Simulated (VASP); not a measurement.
NbZn3: single point with PBEsol

The system is NbZn3.

```xyz
4
Lattice="3.9340 -0.0393 -0.0393 -0.0393 3.9340 -0.0393 -0.0393 -0.0393 3.9340" Properties=species:S:1:pos:R:3 pbc="T T T"
Nb    0.0000    0.0000    0.0000
Zn   -0.0393    1.9473    1.9473
Zn    1.9473   -0.0393    1.9473
Zn    1.9473    1.9473   -0.0393
```

This cell differs from its parent crystal: equal xy, yz and zx shear strains of -2 %.

```yaml
Program: VASP 6.6.1
Task: single point
Functional: PBEsol
Potentials_or_basis: VASP PAW PBE potentials, release 64 (Nb_sv, Zn)
Cutoff: 520 eV
k_mesh: 10 × 10 × 10
Occupations: fermi-dirac, width 0.05 eV
Spin: no spin polarisation
Dipole_correction: no
Further_INCAR_settings: ALGO = Normal; EDIFF = 1e-06; NBANDS = 32
```

- Pressure: -5.1 GPa
- Band gap on the k mesh: zero (an odd number of electrons rules out a gap without spin polarisation)

Stress tensor (GPa, compression positive):
```
-5.07  1.75  1.75
 1.75 -5.07  1.75
 1.75  1.75 -5.07
```

Levels at points of the mesh, in eV from the Fermi level:
| k point | band 21 | band 22 | band 23 | band 24 | band 25 | band 26 | band 27 | band 28 | band 29 | band 30 |
| --- | --- | --- | --- | --- | --- | --- | --- | --- | --- | --- |
| (0.00, 0.00, 0.00) | -1.35 | -1.35 | 0.40 | 0.40 | 0.56 | 1.50 | 1.50 | 1.50 | 5.82 | 6.65 |
| (0.50, 0.00, 0.00) | -6.04 | -1.10 | -1.02 | -0.99 | 1.48 | 1.66 | 3.20 | 4.45 | 4.49 | 5.63 |
| (0.50, 0.50, 0.00) | -3.45 | -3.37 | -3.20 | -0.37 | -0.29 | 1.73 | 2.46 | 2.69 | 5.36 | 6.63 |
| (0.50, 0.50, 0.50) | -2.96 | -2.68 | -2.44 | -1.09 | -1.09 | -0.79 | 2.08 | 2.08 | 4.42 | 5.15 |

It took 3.4 min on 1 thread of AMD EPYC 9R14 (Zen 4) (shared host), peak memory 0.28 GiB.

Caveat: the cell differs from its parent crystal (equal xy, yz and zx shear strains of -2 %); the cell stands under tension; the PAW data sets were made with another functional, which shifts forces and pressure a little.
